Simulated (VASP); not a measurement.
# Sr2SeS (P4/mmm) in VASP: single point with PBEsol

Aim: the single point of Sr2SeS with PBEsol.

Everything below comes from runs of VASP 6.6.1. Logs are shortened: lines on timing, memory, paths and dates and some standing lists are left out, and cuts for length are marked.

### Step 1. The cell of the first run

Symmetry: P4/mmm, No. 123, tetragonal system. The conventional cell has a = 4.052 Å, b = 4.052 Å, c = 6.093 Å, α = 90.00°, β = 90.00°, γ = 90.00°. Sr (site symmetry 4/mmm) has 4 Se at 2.87 Å and 2 S at 3.05 Å within 3.8 Å. Sr (site symmetry 4/mmm) has 4 S at 2.87 Å and 2 Se at 3.05 Å within 3.8 Å. Within 3.8 Å of S (site symmetry 4/mmm) lie 6 Sr at 2.87 to 3.05 Å. Within 3.8 Å of Se (site symmetry 4/mmm) lie 6 Sr at 2.87 to 3.05 Å.

### Step 2. Single point, PBEsol (O replaced by Se, lengths x 1.058, strained)

INCAR

```
SYSTEM = Sr2SeS
ALGO = Normal
EDIFF = 1E-7
ENCUT = 520
GGA = PS
ISIF = 2
ISMEAR = 0
LASPH = .True.
LCHARG = .False.
LREAL = .False.
LWAVE = .False.
NBANDS = 24
NELM = 80
PREC = Accurate
SIGMA = 0.02
```

KPOINTS

```
k-points
0
Gamma
  8 8 6
  0 0 0
```

POSCAR

```
Sr2SeS
1.0
    4.0521352349      0.0000000000      0.0000000000
    0.0000000000      4.0521352349      0.0000000000
    0.0000000000      0.0000000000      6.0934782492
Sr S Se
2 1 1
Direct
    0.0000000000      0.0000000000      0.0000000000
    0.5000000000      0.5000000000      0.5000000000
    0.0000000000      0.0000000000      0.5000000000
    0.5000000000      0.5000000000      0.0000000000
```

Potentials or basis: VASP PAW PBE potentials, release 64 (Sr_sv, S, Se).

The run is started by

```console
> cat potpaw_PBE.64/Sr_sv/POTCAR potpaw_PBE.64/S/POTCAR potpaw_PBE.64/Se/POTCAR > POTCAR
> mpirun -np 1 vasp_std > vasp.out
```

OUTCAR:

```text
SYSTEM = Sr2SeS
   EDIFF = 1E-7
   ENCUT = 520
   GGA = PS
   ISIF = 2
   ISMEAR = 0
   LASPH = .True.
   LREAL = .False.
   NELM = 80
   PREC = Accurate

 ion  position               nearest neighbor table
   1  0.000  0.000  0.000-   4 2.87   4 2.87   4 2.87   4 2.87   3 3.05   3 3.05   2 4.18   2 4.18
                             2 4.18   2 4.18   2 4.18   2 4.18   2 4.18   2 4.18
   2  0.500  0.500  0.500-   3 2.87   3 2.87   3 2.87   3 2.87   4 3.05   4 3.05   1 4.18   1 4.18
                             1 4.18   1 4.18   1 4.18   1 4.18   1 4.18   1 4.18
   3  0.000  0.000  0.500-   2 2.87   2 2.87   2 2.87   2 2.87   1 3.05   1 3.05
   4  0.500  0.500  0.000-   1 2.87   1 2.87   1 2.87   1 2.87   2 3.05   2 3.05

  LATTYP: Found a simple tetragonal cell.
 ALAT       =     4.0521352349
 C/A-ratio  =     1.5037697155

  Lattice vectors:

 A1 = (   4.0521352349,   0.0000000000,   0.0000000000)
 A2 = (   0.0000000000,   4.0521352349,   0.0000000000)
 A3 = (   0.0000000000,   0.0000000000,   6.0934782492)

Analysis of symmetry for initial positions (statically):
=====================================================================
 Subroutine PRICEL returns:
 Original cell was already a primitive cell.

 Routine SETGRP: Setting up the symmetry group for a
 simple tetragonal supercell.

 Subroutine GETGRP returns: Found 16 space group operations
 (whereof 16 operations were pure point group operations)
 out of a pool of 16 trial point group operations.

The static configuration has the point symmetry D_4h.

Analysis of symmetry for dynamics (positions and initial velocities):
=====================================================================
 Subroutine PRICEL returns:
 Original cell was already a primitive cell.

 Routine SETGRP: Setting up the symmetry group for a
 simple tetragonal supercell.

 Subroutine GETGRP returns: Found 16 space group operations
 (whereof 16 operations were pure point group operations)
 out of a pool of 16 trial point group operations.

The dynamic configuration has the point symmetry D_4h.

 Subroutine INISYM returns: Found 16 space group operations
 (whereof 16 operations are pure point group operations),
 and found     1 'primitive' translations

----------------------------------------------------------------------------------------

                                     Primitive cell

  volume of cell :     100.0537

  direct lattice vectors                    reciprocal lattice vectors
     4.052135235  0.000000000  0.000000000     0.246783471  0.000000000  0.000000000
     0.000000000  4.052135235  0.000000000     0.000000000  0.246783471  0.000000000
     0.000000000  0.000000000  6.093478249     0.000000000  0.000000000  0.164109883

  length of vectors
     4.052135235  4.052135235  6.093478249     0.246783471  0.246783471  0.164109883

  position of ions in fractional coordinates (direct lattice)
     0.000000000  0.000000000  0.000000000
     0.500000000  0.500000000  0.500000000
     0.000000000  0.000000000  0.500000000
     0.500000000  0.500000000  0.000000000

  ion indices of the primitive-cell ions
   primitive index   ion index
                 1           1
                 2           2
                 3           3
                 4           4

----------------------------------------------------------------------------------------

 KPOINTS: k-points

Automatic generation of k-mesh.
 Grid dimensions read from file:
 generate k-points for:    8    8    6

 Generating k-lattice:

  Cartesian coordinates                     Fractional coordinates (reciprocal lattice)
     0.030847934  0.000000000  0.000000000     0.125000000  0.000000000  0.000000000
     0.000000000  0.030847934  0.000000000     0.000000000  0.125000000  0.000000000
     0.000000000  0.000000000  0.027351647     0.000000000  0.000000000  0.166666667

  Length of vectors
     0.030847934  0.030847934  0.027351647

  Shift w.r.t. Gamma in fractional coordinates (k-lattice)
     0.000000000  0.000000000  0.000000000

 Subroutine IBZKPT returns following result:
 ===========================================

 Found     60 irreducible k-points:

 Following reciprocal coordinates:
            Coordinates               Weight
  0.000000  0.000000  0.000000      1.000000
  0.125000  0.000000  0.000000      4.000000
  0.250000  0.000000  0.000000      4.000000
  0.375000  0.000000  0.000000      4.000000
  0.500000  0.000000  0.000000      2.000000
  0.125000  0.125000  0.000000      4.000000
[... 16 lines left out ...]
  0.375000  0.125000  0.166667     16.000000
  0.500000  0.125000  0.166667      8.000000
 [... further k-points ...]
   k-points           NKPTS =     60   k-points in BZ     NKDIM =     60   number of bands    NBANDS=     24
   number of dos      NEDOS =    301   number of ions     NIONS =      4
   total plane-waves  NPLWV =  43200
   dimension x,y,z NGX =    30 NGY =   30 NGZ =   48
   dimension x,y,z NGXF=    60 NGYF=   60 NGZF=   96
   ions per type =               2   1   1
   NGX,Y,Z   is equivalent  to a cutoff of  12.31, 12.31, 13.10 a.u.
   NGXF,Y,Z  is equivalent  to a cutoff of  24.62, 24.62, 26.19 a.u.
 SYSTEM =  Sr2SeS
   PREC   = accura    normal or accurate (medium, high low for compatibility)
   ISTART =      0    job   : 0-new  1-cont  2-samecut
   ICHARG =      2    charge: 1-file 2-atom 10-const
   ISPIN  =      1    spin polarized calculation?
   LNONCOLLINEAR =      F non collinear calculations
   LSORBIT =      F    spin-orbit coupling
   LASPH  =      T    aspherical Exc in radial PAW
   ENCUT  =  520.0 eV  38.22 Ry    6.18 a.u.   7.53  7.53 11.33*2*pi/ulx,y,z
   NELM   =     80;   NELMIN=  2; NELMDL= -5     # of ELM steps
   EDIFF  = 0.1E-06   stopping-criterion for ELM
   LREAL  =      F    real-space projection
   EDIFFG = 0.1E-05   stopping-criterion for IOM
   NSW    =      0    number of steps for IOM
   IBRION =     -1    ionic relax: 0-MD 1-quasi-New 2-CG
   NFREE  =      0    steps in history (QN), initial steepest desc. (CG)
   ISIF   =      2    stress and relaxation
   ISYM   =      2    0-nonsym 1-usesym 2-fastsym
   POTIM  = 0.5000    time-step for ionic-motion
   TEBEG  =    0.0;   TEEND  =   0.0 temperature during run
   PSTRESS=    0.0 pullay stress
   NELECT =      32.0000    total number of electrons
   NUPDOWN=      -1.0000    fix difference up-down
   EMIN   =  10.00;   EMAX   =-10.00  energy-range for DOS
   EFERMI =   0.00;   METHOD = LEGACY
   ISMEAR =     0;   SIGMA  =   0.02  broadening in eV -4-tet -1-fermi 0-gaus
   EFERMI_NEDOS =   21; number of points for ismear=-14 and -15
   IALGO  =     38    algorithm
   IMIX   =      4    mixing-type and parameters
     AMIX     =   0.40;   BMIX     =  1.00
     AMIX_MAG =   1.60;   BMIX_MAG =  1.00
  volume/ion in A,a.u.               =      25.01       168.80
  Fermi-wavevector in a.u.,A,eV,Ry     =   1.119559  2.115660 17.053721  1.253413
  Thomas-Fermi vector in A             =   2.256199
   LORBIT       =      0    0 simple, 1 ext, 2 COOP (PROOUT), +10 PAW based schemes
   GGA     = PS    functional components
   LHFCALC =     F    Hartree Fock is set to
   AEXX    =    0.0000 exact exchange contribution
   IVDW    =     0    specifies the selected vdW correction
   LEPSILON=     F    determine dielectric tensor
   LRPA    =     F    only Hartree local field effects (RPA)
 non-spin polarized calculation
 Gauss-broadening in eV      SIGMA  =   0.02
  energy-cutoff  :      520.00
  volume of cell :      100.05
 maximum number of plane-waves:      2719
   NGX = 15   NGY = 15   NGZ = 23

 number of electron      31.9999996 magnetization

 Free energy of the ion-electron system (eV)
  ---------------------------------------------------
  ext. energy  EPLUGINS =         0.00000000
  ---------------------------------------------------
  free energy    TOTEN  =       -19.94410759 eV

  energy without entropy =      -19.94410759  energy(sigma->0) =      -19.94410759

 E-fermi :   2.8160     XC(G=0):  -9.6593

 val. band max:        2.6630259032   @ k =   0.0000   0.0000   0.0000
 cond. band min:       4.3589667591   @ k =   0.5000   0.5000   0.0000
 fundamental gap:      1.6959408559
 Fermi energy:         2.8160079260

 k-point     1 :       0.0000    0.0000    0.0000
  band No.  band energies     occupation
      1     -30.6533      2.00000
      2     -30.6181      2.00000
      3     -13.0176      2.00000
      4     -12.8055      2.00000
      5     -12.8055      2.00000
      6     -12.6662      2.00000
[... 16 lines left out ...]
     23       7.7970      0.00000
     24       8.8269      0.00000

 k-point     2 :       0.1250    0.0000    0.0000
  band No.  band energies     occupation
      1     -30.6499      2.00000
      2     -30.6173      2.00000
      3     -13.0006      2.00000
      4     -12.8852      2.00000
      5     -12.7934      2.00000
      6     -12.7484      2.00000
[... 16 lines left out ...]
     23       8.3628      0.00000
     24       9.2829      0.00000

 k-point     3 :       0.2500    0.0000    0.0000
  band No.  band energies     occupation
      1     -30.6411      2.00000
      2     -30.6161      2.00000
      3     -13.0685      2.00000
      4     -12.9538      2.00000
      5     -12.9248      2.00000
      6     -12.7626      2.00000
[... 16 lines left out ...]
     23       9.6411      0.00000
     24       9.7384      0.00000

 k-point     4 :       0.3750    0.0000    0.0000
  band No.  band energies     occupation
      1     -30.6304      2.00000
      2     -30.6167      2.00000
      3     -13.2385      2.00000
      4     -13.0798      2.00000
      5     -12.8890      2.00000
      6     -12.7425      2.00000
[... 16 lines left out ...]
     23       9.0555      0.00000
     24       9.3904      0.00000

 k-point     5 :       0.5000    0.0000    0.0000
  band No.  band energies     occupation
      1     -30.6226      2.00000
      2     -30.6203      2.00000
      3     -13.3052      2.00000
      4     -13.1396      2.00000
      5     -12.8381      2.00000
      6     -12.7858      2.00000
[... 451 lines left out ...]
 k-point    22 :       0.2500    0.1250    0.1667
  band No.  band energies     occupation
      1     -30.6366      2.00000
      2     -30.6165      2.00000
      3     -13.1010      2.00000
      4     -12.9679      2.00000
      5     -12.8800      2.00000
      6     -12.8034      2.00000
[... 16 lines left out ...]
     23       8.8268      0.00000
     24       9.6344      0.00000

 k-point    23 :       0.3750    0.1250    0.1667
  band No.  band energies     occupation
      1     -30.6271      2.00000
      2     -30.6161      2.00000
      3     -13.2420      2.00000
      4     -13.0915      2.00000
      5     -12.8467      2.00000
      6     -12.7689      2.00000
[... 16 lines left out ...]
     23       9.5532      0.00000
     24      10.0026      0.00000

 k-point    24 :       0.5000    0.1250    0.1667
  band No.  band energies     occupation
      1     -30.6206      2.00000
      2     -30.6185      2.00000
      3     -13.3012      2.00000
      4     -13.1433      2.00000
      5     -12.8086      2.00000
      6     -12.7654      2.00000
[... 16 lines left out ...]
     23       9.6731      0.00000
     24       9.8681      0.00000

 [... further k-points ...]
[... 5 lines left out ...]
  --------------------------------------------------------------------------------------
  -------------------------------------------------------------------------------------
  Total        7.3753789      7.3753789      1.3273864      0.0000000      0.0000000     -0.0000000
  in kB      118.1032341    118.1032341     21.2556706      0.0000000      0.0000000     -0.0000000
  external PRESSURE =      85.8207129 kB  Pullay stress =       0.0000000 kB

 VOLUME and BASIS-vectors are now :
 -----------------------------------------------------------------------------
  energy-cutoff  :      520.00
  volume of cell :      100.05
      direct lattice vectors                 reciprocal lattice vectors
     4.052135235  0.000000000  0.000000000     0.246783471  0.000000000  0.000000000
     0.000000000  4.052135235  0.000000000     0.000000000  0.246783471  0.000000000
     0.000000000  0.000000000  6.093478249     0.000000000  0.000000000  0.164109883

 POSITION                                       TOTAL-FORCE (eV/Angst)
 -----------------------------------------------------------------------------------
      0.00000      0.00000      0.00000         0.000000      0.000000      0.000000
      2.02607      2.02607      3.04674         0.000000      0.000000      0.000000
      0.00000      0.00000      3.04674         0.000000      0.000000      0.000000
      2.02607      2.02607      0.00000         0.000000      0.000000      0.000000
 -----------------------------------------------------------------------------------
    total drift:                                0.000000      0.000000      0.000000

  FREE ENERGIE OF THE ION-ELECTRON SYSTEM (eV)
  ---------------------------------------------------
  free  energy   TOTEN  =       -19.9441075868 eV

  energy  without entropy=      -19.9441075868  energy(sigma->0) =      -19.94410759
```

Run time: 2.1 min. Hardware: 1 thread of Intel Xeon Platinum 8375C at 2.90GHz (Ice Lake), shared host; peak memory 0.29 GiB.

What came out:

```yaml
Free_energy: -19.9441 eV
Pressure: 8.6 GPa
Band_gap_on_the_k_mesh: 1.70 eV (least direct gap 1.72 eV)
```

Levels at points of the mesh, in eV from the valence-band top:
```csv
k point,band 14,band 15,band 16,band 17,band 18,band 19
"(0.00, 0.00, 0.00)",-0.24,0.00,0.00,1.72,3.53,3.57
"(0.50, 0.00, 0.00)",-1.49,-1.45,-1.44,4.95,5.31,5.41
"(0.50, 0.50, 0.00)",-0.72,-0.65,-0.65,1.70,1.70,5.91
"(0.00, 0.00, 0.50)",-0.49,-0.27,-0.27,2.33,2.59,5.44
"(0.50, 0.00, 0.50)",-1.57,-1.55,-1.55,5.01,5.11,6.46
"(0.50, 0.50, 0.50)",-1.38,-1.37,-1.37,4.12,4.12,4.38
```

Caveat: the cell differs from its parent crystal (O replaced by Se, lengths x 1.058, strained); the cell stands under pressure; the PAW data sets were made with another functional, which shifts forces and pressure a little.
